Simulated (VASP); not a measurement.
A run of VASP 6.6.1:

File INCAR:

```
PREC = Accurate ; ENCUT = 520
EDIFF = 1E-6 ; ISMEAR = -1
SIGMA = 0.05 ; LREAL = False
LASPH = True ; NELM = 150
ALGO = Fast ; ISIF = 2
LWAVE = False ; LCHARG = True
ISPIN = 2 ; MAGMOM = 8.5 0
LORBIT = 11 ; LMAXMIX = 6
GGA = PE ; LELF = True
LVHAR = True ; NBANDS = 22
```

Contents of KPOINTS:

```
regular mesh
0
Gamma
  9 9 9
```

Contents of POSCAR:

```
EuN
1.0
    0.0000000000      2.5070000000      2.5070000000
    2.5070000000      0.0000000000      2.5070000000
    2.5070000000      2.5070000000      0.0000000000
Eu N
1 1
Direct
    0.0000000000      0.0000000000      0.0000000000
    0.5000000000      0.5000000000      0.5000000000
```

Potentials or basis: VASP PAW PBE potentials, release 64 (Eu, N).

Command:

```sh
$ cat potpaw_PBE.64/Eu/POTCAR potpaw_PBE.64/N/POTCAR > POTCAR
$ mpirun -np 1 vasp_std > vasp.out
```

Hardware: 1 thread of Intel(R) Xeon(R) Platinum 8559C (Emerald Rapids), with other jobs on the host.

Question: Estimate the wall time of this run.

Answer: It took 110 s on 1 thread of Intel(R) Xeon(R) Platinum 8559C (Emerald Rapids), on a shared host, peak memory 0.21 GiB. Counts: scf iterations 34, k points 35.
